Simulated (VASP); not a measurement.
# CdAg in VASP: further runs

The runs below take CdAg through single point, with PBEsol.

All numbers are computed with VASP 6.6.1; they aren't measurements. Logs are shortened: lines on timing, memory, paths and dates and some standing lists are left out, and cuts for length are marked.

## Step 1: The cell of the first run

It takes space group Pm-3m (No. 221, cubic). The conventional cell has a = 3.260 Å, b = 3.260 Å, c = 3.260 Å, α = 90.00°, β = 90.00°, γ = 90.00°. Cd (site symmetry m-3m) has 8 Ag at 2.82 Å and 6 Cd at 3.26 Å within 3.7 Å. Ag (site symmetry m-3m) has 8 Cd at 2.82 Å and 6 Ag at 3.26 Å within 3.7 Å.

## Step 2: Single point, PBEsol (strain -0.015 along x and y, -0.015 along z)

Input file INCAR:

```
PREC     = Accurate       # precision mode
ENCUT    = 520            # plane-wave cutoff, eV
EDIFF    = 1E-6           # SCF threshold, eV
ISMEAR   = 0              # smearing method
SIGMA    = 0.15           # smearing width, eV
LREAL    = False          # projectors in reciprocal space
LASPH    = True           # aspherical terms in the spheres
NELM     = 100            # most SCF steps
ALGO     = Normal         # electronic algorithm
ISIF     = 2              # what is computed and relaxed
LWAVE    = False          # write WAVECAR
LCHARG   = False          # write CHGCAR
GGA      = PS             # functional
NBANDS   = 18             # bands
```

Input file KPOINTS:

```
Automatic mesh
0
Gamma
  18 18 18
```

Input file POSCAR:

```
CdAg
1.0
    3.2600969024      0.0000000000      0.0000000000
    0.0000000000      3.2600969024      0.0000000000
    0.0000000000      0.0000000000      3.2600969024
Cd Ag
1 1
Direct
    0.5000000000      0.5000000000      0.5000000000
    0.0000000000      0.0000000000      0.0000000000
```

Potentials or basis: VASP PAW PBE potentials, release 64 (Cd, Ag).

On the command line:

```sh
$ cat potpaw_PBE.64/Cd/POTCAR potpaw_PBE.64/Ag/POTCAR > POTCAR
$ mpirun -np 1 vasp_std > vasp.out
```

OUTCAR:

```text
PREC = Accurate
   ENCUT = 520
   EDIFF = 1E-6
   ISMEAR = 0
   LREAL = False
   LASPH = True
   NELM = 100
   ISIF = 2
   GGA = PS

 ion  position               nearest neighbor table
   1  0.500  0.500  0.500-   2 2.82   2 2.82   2 2.82   2 2.82   2 2.82   2 2.82   2 2.82   2 2.82

   2  0.000  0.000  0.000-   1 2.82   1 2.82   1 2.82   1 2.82   1 2.82   1 2.82   1 2.82   1 2.82

  LATTYP: Found a simple cubic cell.
 ALAT       =     3.2600969024

  Lattice vectors:

 A1 = (   3.2600969024,   0.0000000000,   0.0000000000)
 A2 = (   0.0000000000,   3.2600969024,   0.0000000000)
 A3 = (   0.0000000000,   0.0000000000,   3.2600969024)

Analysis of symmetry for initial positions (statically):
=====================================================================
 Subroutine PRICEL returns:
 Original cell was already a primitive cell.

 Routine SETGRP: Setting up the symmetry group for a
 simple cubic supercell.

 Subroutine GETGRP returns: Found 48 space group operations
 (whereof 48 operations were pure point group operations)
 out of a pool of 48 trial point group operations.

The static configuration has the point symmetry O_h .

Analysis of symmetry for dynamics (positions and initial velocities):
=====================================================================
 Subroutine PRICEL returns:
 Original cell was already a primitive cell.

 Routine SETGRP: Setting up the symmetry group for a
 simple cubic supercell.

 Subroutine GETGRP returns: Found 48 space group operations
 (whereof 48 operations were pure point group operations)
 out of a pool of 48 trial point group operations.

The dynamic configuration has the point symmetry O_h .

 Subroutine INISYM returns: Found 48 space group operations
 (whereof 48 operations are pure point group operations),
 and found     1 'primitive' translations

----------------------------------------------------------------------------------------

                                     Primitive cell

  volume of cell :      34.6491

  direct lattice vectors                    reciprocal lattice vectors
     3.260096902  0.000000000  0.000000000     0.306739349  0.000000000  0.000000000
     0.000000000  3.260096902  0.000000000     0.000000000  0.306739349  0.000000000
     0.000000000  0.000000000  3.260096902     0.000000000  0.000000000  0.306739349

  length of vectors
     3.260096902  3.260096902  3.260096902     0.306739349  0.306739349  0.306739349

  position of ions in fractional coordinates (direct lattice)
     0.500000000  0.500000000  0.500000000
     0.000000000  0.000000000  0.000000000

  ion indices of the primitive-cell ions
   primitive index   ion index
                 1           1
                 2           2

----------------------------------------------------------------------------------------

 KPOINTS: Automatic mesh

Automatic generation of k-mesh.
 Grid dimensions read from file:
 generate k-points for:   18   18   18

 Generating k-lattice:

  Cartesian coordinates                     Fractional coordinates (reciprocal lattice)
     0.017041075  0.000000000  0.000000000     0.055555556  0.000000000  0.000000000
     0.000000000  0.017041075  0.000000000     0.000000000  0.055555556  0.000000000
     0.000000000  0.000000000  0.017041075     0.000000000  0.000000000  0.055555556

  Length of vectors
     0.017041075  0.017041075  0.017041075

  Shift w.r.t. Gamma in fractional coordinates (k-lattice)
     0.000000000  0.000000000  0.000000000

 Subroutine IBZKPT returns following result:
 ===========================================

 Found    220 irreducible k-points:

 Following reciprocal coordinates:
            Coordinates               Weight
  0.000000  0.000000  0.000000      1.000000
  0.055556  0.000000  0.000000      6.000000
  0.111111  0.000000  0.000000      6.000000
  0.166667  0.000000  0.000000      6.000000
  0.222222  0.000000  0.000000      6.000000
  0.277778  0.000000  0.000000      6.000000
[... 16 lines left out ...]
  0.277778  0.111111  0.000000     24.000000
  0.333333  0.111111  0.000000     24.000000
 [... further k-points ...]
   k-points           NKPTS =    220   k-points in BZ     NKDIM =    220   number of bands    NBANDS=     18
   number of dos      NEDOS =    301   number of ions     NIONS =      2
   total plane-waves  NPLWV =  13824
   dimension x,y,z NGX =    24 NGY =   24 NGZ =   24
   dimension x,y,z NGXF=    48 NGYF=   48 NGZF=   48
   ions per type =               1   1
   NGX,Y,Z   is equivalent  to a cutoff of  12.24, 12.24, 12.24 a.u.
   NGXF,Y,Z  is equivalent  to a cutoff of  24.48, 24.48, 24.48 a.u.
 SYSTEM =  unknown system
   PREC   = accura    normal or accurate (medium, high low for compatibility)
   ISTART =      0    job   : 0-new  1-cont  2-samecut
   ICHARG =      2    charge: 1-file 2-atom 10-const
   ISPIN  =      1    spin polarized calculation?
   LNONCOLLINEAR =      F non collinear calculations
   LSORBIT =      F    spin-orbit coupling
   LASPH  =      T    aspherical Exc in radial PAW
   ENCUT  =  520.0 eV  38.22 Ry    6.18 a.u.   6.06  6.06  6.06*2*pi/ulx,y,z
   NELM   =    100;   NELMIN=  2; NELMDL= -5     # of ELM steps
   EDIFF  = 0.1E-05   stopping-criterion for ELM
   LREAL  =      F    real-space projection
   EDIFFG = 0.1E-04   stopping-criterion for IOM
   NSW    =      0    number of steps for IOM
   IBRION =     -1    ionic relax: 0-MD 1-quasi-New 2-CG
   NFREE  =      0    steps in history (QN), initial steepest desc. (CG)
   ISIF   =      2    stress and relaxation
   ISYM   =      2    0-nonsym 1-usesym 2-fastsym
   POTIM  = 0.5000    time-step for ionic-motion
   TEBEG  =    0.0;   TEEND  =   0.0 temperature during run
   PSTRESS=    0.0 pullay stress
   NELECT =      23.0000    total number of electrons
   NUPDOWN=      -1.0000    fix difference up-down
   EMIN   =  10.00;   EMAX   =-10.00  energy-range for DOS
   EFERMI =   0.00;   METHOD = LEGACY
   ISMEAR =     0;   SIGMA  =   0.15  broadening in eV -4-tet -1-fermi 0-gaus
   EFERMI_NEDOS =   21; number of points for ismear=-14 and -15
   IALGO  =     38    algorithm
   IMIX   =      4    mixing-type and parameters
     AMIX     =   0.40;   BMIX     =  1.00
     AMIX_MAG =   1.60;   BMIX_MAG =  1.00
  volume/ion in A,a.u.               =      17.32       116.91
  Fermi-wavevector in a.u.,A,eV,Ry     =   1.428083  2.698686 27.748027  2.039422
  Thomas-Fermi vector in A             =   2.548183
   LORBIT       =      0    0 simple, 1 ext, 2 COOP (PROOUT), +10 PAW based schemes
   GGA     = PS    functional components
   LHFCALC =     F    Hartree Fock is set to
   AEXX    =    0.0000 exact exchange contribution
   IVDW    =     0    specifies the selected vdW correction
   LEPSILON=     F    determine dielectric tensor
   LRPA    =     F    only Hartree local field effects (RPA)
 non-spin polarized calculation
 Gauss-broadening in eV      SIGMA  =   0.15
  energy-cutoff  :      520.00
  volume of cell :       34.65
 maximum number of plane-waves:       952
   NGX = 13   NGY = 13   NGZ = 13

 number of electron      22.9999990 magnetization

 Free energy of the ion-electron system (eV)
  ---------------------------------------------------
  ext. energy  EPLUGINS =         0.00000000
  ---------------------------------------------------
  free energy    TOTEN  =        -4.62922300 eV

  energy without entropy =       -4.62450930  energy(sigma->0) =       -4.62686615

 E-fermi :   6.3823     XC(G=0): -12.3921

 val. band max:        6.3795948554   @ k =   0.3333   0.3333   0.0000
 cond. band min:       6.4592360239   @ k =   0.5000   0.5000   0.2222
 fundamental gap:      0.0796411685
 Fermi energy:         6.3823161730

 k-point     1 :       0.0000    0.0000    0.0000
  band No.  band energies     occupation
      1      -3.2905      2.00000
      2      -3.2905      2.00000
      3      -2.9743      2.00000
      4      -2.4471      2.00000
      5      -2.4471      2.00000
      6      -2.4471      2.00000
[... 10 lines left out ...]
     17      17.6462      0.00000
     18      23.5444      0.00000

 k-point     2 :       0.0556    0.0000    0.0000
  band No.  band energies     occupation
      1      -3.2823      2.00000
      2      -3.2715      2.00000
      3      -2.9237      2.00000
      4      -2.4514      2.00000
      5      -2.4514      2.00000
      6      -2.4425      2.00000
[... 10 lines left out ...]
     17      17.9516      0.00000
     18      23.3412      0.00000

 k-point     3 :       0.1111    0.0000    0.0000
  band No.  band energies     occupation
      1      -3.2582      2.00000
      2      -3.2192      2.00000
      3      -2.7701      2.00000
      4      -2.4635      2.00000
      5      -2.4635      2.00000
      6      -2.4290      2.00000
[... 10 lines left out ...]
     17      18.9874      0.00000
     18      22.8416      0.00000

 k-point     4 :       0.1667    0.0000    0.0000
  band No.  band energies     occupation
      1      -3.2206      2.00000
      2      -3.1425      2.00000
      3      -2.5126      2.00000
      4      -2.4821      2.00000
      5      -2.4821      2.00000
      6      -2.4081      2.00000
[... 375 lines left out ...]
      4      -2.5374      2.00000
      5      -2.3869      2.00000
      6      -1.8882      2.00000
[... 10 lines left out ...]
     17      20.0425      0.00000
     18      22.0326      0.00000

 k-point    23 :       0.2778    0.1111    0.0000
  band No.  band energies     occupation
      1      -3.0826      2.00000
      2      -2.8934      2.00000
      3      -2.6422      2.00000
      4      -2.5614      2.00000
      5      -2.3769      2.00000
      6      -1.4634      2.00000
[... 10 lines left out ...]
     17      19.5407      0.00000
     18      21.2878      0.00000

 k-point    24 :       0.3333    0.1111    0.0000
  band No.  band energies     occupation
      1      -3.0375      2.00000
      2      -2.8049      2.00000
      3      -2.6641      2.00000
      4      -2.5828      2.00000
      5      -2.3690      2.00000
      6      -0.9703      2.00000
[... 10 lines left out ...]
     17      19.7000      0.00000
     18      20.6219      0.00000

 [... further k-points ...]

------------------------ aborting loop because EDIFF is reached ----------------------------------------

  FORCE on cell =-STRESS in cart. coord.  units (eV):
  Direction    XX          YY          ZZ          XY          YZ          ZX
  --------------------------------------------------------------------------------------
  -------------------------------------------------------------------------------------
  Total        1.1630738      1.1630738      1.1630738     -0.0000000     -0.0000000     -0.0000000
  in kB       53.7806827     53.7806827     53.7806827     -0.0000000     -0.0000000     -0.0000000
  external PRESSURE =      53.7806827 kB  Pullay stress =       0.0000000 kB

 VOLUME and BASIS-vectors are now :
 -----------------------------------------------------------------------------
  energy-cutoff  :      520.00
  volume of cell :       34.65
      direct lattice vectors                 reciprocal lattice vectors
     3.260096902  0.000000000  0.000000000     0.306739349  0.000000000  0.000000000
     0.000000000  3.260096902  0.000000000     0.000000000  0.306739349  0.000000000
     0.000000000  0.000000000  3.260096902     0.000000000  0.000000000  0.306739349

 POSITION                                       TOTAL-FORCE (eV/Angst)
 -----------------------------------------------------------------------------------
      1.63005      1.63005      1.63005         0.000000      0.000000      0.000000
      0.00000      0.00000      0.00000         0.000000      0.000000      0.000000
 -----------------------------------------------------------------------------------
    total drift:                                0.000000      0.000000     -0.000000

  FREE ENERGIE OF THE ION-ELECTRON SYSTEM (eV)
  ---------------------------------------------------
  free  energy   TOTEN  =        -4.6292229967 eV

  energy  without entropy=       -4.6245093022  energy(sigma->0) =       -4.62686615
```

Wall time 34 s (1 thread of Intel Xeon Platinum 8488C (Sapphire Rapids), shared host); peak memory 0.25 GiB.

What came out:

* Free energy: -4.6292 eV
* Pressure: 5.4 GPa
* Band gap on the k mesh: zero (an odd number of electrons rules out a gap without spin polarisation)

Caveat: the cell differs from its parent crystal (strain -0.015 along x and y, -0.015 along z); the cell stands under pressure; the PAW data sets were made with another functional, which shifts forces and pressure a little.

## Step 3: Single point, PBEsol (strain -0.030 along x and y, -0.015 along z)

Input file INCAR:

```
SYSTEM = CdAg
  PREC = Accurate
  ENCUT = 520
  EDIFF = 1E-7
  ISMEAR = 0
  SIGMA = 0.15
  LREAL = .FALSE.
  LASPH = .TRUE.
  NELM = 100
  ALGO = Normal
  ISIF = 2
  LWAVE = .FALSE.
  LCHARG = .FALSE.
  GGA = PS
  NBANDS = 18
```

Input file KPOINTS:

```
Automatic mesh
0
G
  18 18 18
  0 0 0
```

Input file POSCAR:

```
CdAg
1.0
    3.2104507567      0.0000000000      0.0000000000
    0.0000000000      3.2104507567      0.0000000000
    0.0000000000      0.0000000000      3.2600969024
Cd Ag
1 1
Direct
    0.5000000000      0.5000000000      0.5000000000
    0.0000000000      0.0000000000      0.0000000000
```

Potentials or basis: VASP PAW PBE potentials, release 64 (Cd, Ag).

On the command line:

```sh
$ cat potpaw_PBE.64/Cd/POTCAR potpaw_PBE.64/Ag/POTCAR > POTCAR
$ mpirun -np 1 vasp_std > vasp.out
```

It took 1.7 min on 1 thread of Intel Xeon Platinum 8488C (Sapphire Rapids), shared host; peak memory 0.42 GiB.

The run converged. Its results:

```
Free energy            : -4.5801 eV
Pressure               : 9.6 GPa
Band gap on the k mesh : zero (an odd number of electrons rules out a gap without spin polarisation)
```

Stress tensor (GPa, compression positive):
```
9.63 0.00 0.00
0.00 9.63 0.00
0.00 0.00 9.42
```

Levels at points of the mesh, in eV from the Fermi level:
| k point | band 10 | band 11 | band 12 | band 13 | band 14 | band 15 |
| --- | --- | --- | --- | --- | --- | --- |
| (0.00, 0.00, 0.00) | -4.49 | -4.48 | 4.89 | 5.35 | 5.35 | 10.72 |
| (0.50, 0.00, 0.00) | -4.95 | -4.74 | -2.94 | 10.89 | 11.15 | 11.30 |
| (0.50, 0.50, 0.00) | -4.21 | -1.75 | -1.75 | 1.95 | 2.33 | 11.77 |
| (0.00, 0.00, 0.50) | -5.12 | -4.71 | -3.10 | 11.15 | 11.15 | 11.45 |
| (0.50, 0.00, 0.50) | -4.25 | -1.86 | -1.82 | 1.80 | 2.17 | 12.13 |
| (0.50, 0.50, 0.50) | -4.18 | 2.81 | 4.33 | 4.33 | 4.40 | 4.56 |

Caveat: the cell differs from its parent crystal (strain -0.030 along x and y, -0.015 along z); the cell stands under pressure; the PAW data sets were made with another functional, which shifts forces and pressure a little.

## Step 4: Single point, PBEsol (strain -0.015 along x and y, -0.030 along z)

Input file INCAR:

```
PREC = Accurate ; ENCUT = 520
EDIFF = 1E-6 ; ISMEAR = 0
SIGMA = 0.15 ; LREAL = False
LASPH = True ; NELM = 100
ALGO = Normal ; ISIF = 2
LWAVE = False ; LCHARG = True
GGA = PS ; LELF = True
LVHAR = True ; NBANDS = 18
```

Input file KPOINTS:

```
Automatic mesh
0
Gamma
  18 18 18
```

Input file POSCAR:

```
CdAg
1.0
    3.2600969024      0.0000000000      0.0000000000
    0.0000000000      3.2600969024      0.0000000000
    0.0000000000      0.0000000000      3.2104507567
Cd Ag
1 1
Direct
    0.5000000000      0.5000000000      0.5000000000
    0.0000000000      0.0000000000      0.0000000000
```

On the command line:

```sh
$ cat potpaw_PBE.64/Cd/POTCAR potpaw_PBE.64/Ag/POTCAR > POTCAR
$ mpirun -np 1 vasp_std > vasp.out
```

Run time: 1.7 min. Hardware: 1 thread of Intel Xeon Platinum 8488C (Sapphire Rapids), shared host; peak memory 0.43 GiB.

It converged, with:

* Free energy: -4.6077 eV
* Pressure: 7.4 GPa
* Band gap on the k mesh: zero (an odd number of electrons rules out a gap without spin polarisation)

Stress tensor (GPa, compression positive):
```
7.28 0.00 0.00
0.00 7.28 0.00
0.00 0.00 7.59
```

Levels at points of the mesh, in eV from the Fermi level:
```tsv
k point	band 9	band 10	band 11	band 12	band 13	band 14	band 15	band 16
(0.00, 0.00, 0.00)	-4.47	-4.46	-4.46	5.01	5.01	5.47	10.54	11.25
(0.50, 0.00, 0.00)	-5.22	-5.02	-4.68	-3.03	10.78	11.08	11.20	11.52
(0.50, 0.50, 0.00)	-4.53	-4.23	-1.82	-1.82	1.67	2.05	12.12	12.31
(0.00, 0.00, 0.50)	-5.29	-4.85	-4.71	-2.87	10.94	10.94	11.22	11.22
(0.50, 0.00, 0.50)	-4.54	-4.19	-1.74	-1.71	1.82	2.21	11.77	12.03
(0.50, 0.50, 0.50)	-4.20	-4.15	2.73	4.27	4.34	4.34	4.46	4.60
```

Caveat: the cell differs from its parent crystal (strain -0.015 along x and y, -0.030 along z); the cell stands under pressure; the PAW data sets were made with another functional, which shifts forces and pressure a little.

## Step 5: Summary

| cell | gap on the mesh (eV) | pressure (GPa) |
| --- | --- | --- |
| a = 3.260 Å, 2 atoms | none | 5.4 |
| a = 3.210, b = 3.210, c = 3.260 Å, 2 atoms | none | 9.6 |
| a = 3.260, b = 3.260, c = 3.210 Å, 2 atoms | none | 7.4 |

Alike in all rows: task single point; level PBEsol; potentials or basis VASP PAW PBE potentials, release 64 (Cd, Ag); no spin polarisation; k mesh 18 × 18 × 18; cutoff (eV) 520; smearing gaussian 0.15 eV.

Caveats: the cell stands under pressure; the PAW data sets were made with another functional, which shifts forces and pressure a little.

Absolute energies hang on the potentials; compare differences alone.

The gap in the log of VASP goes by the Fermi energy; the results here count the filled bands.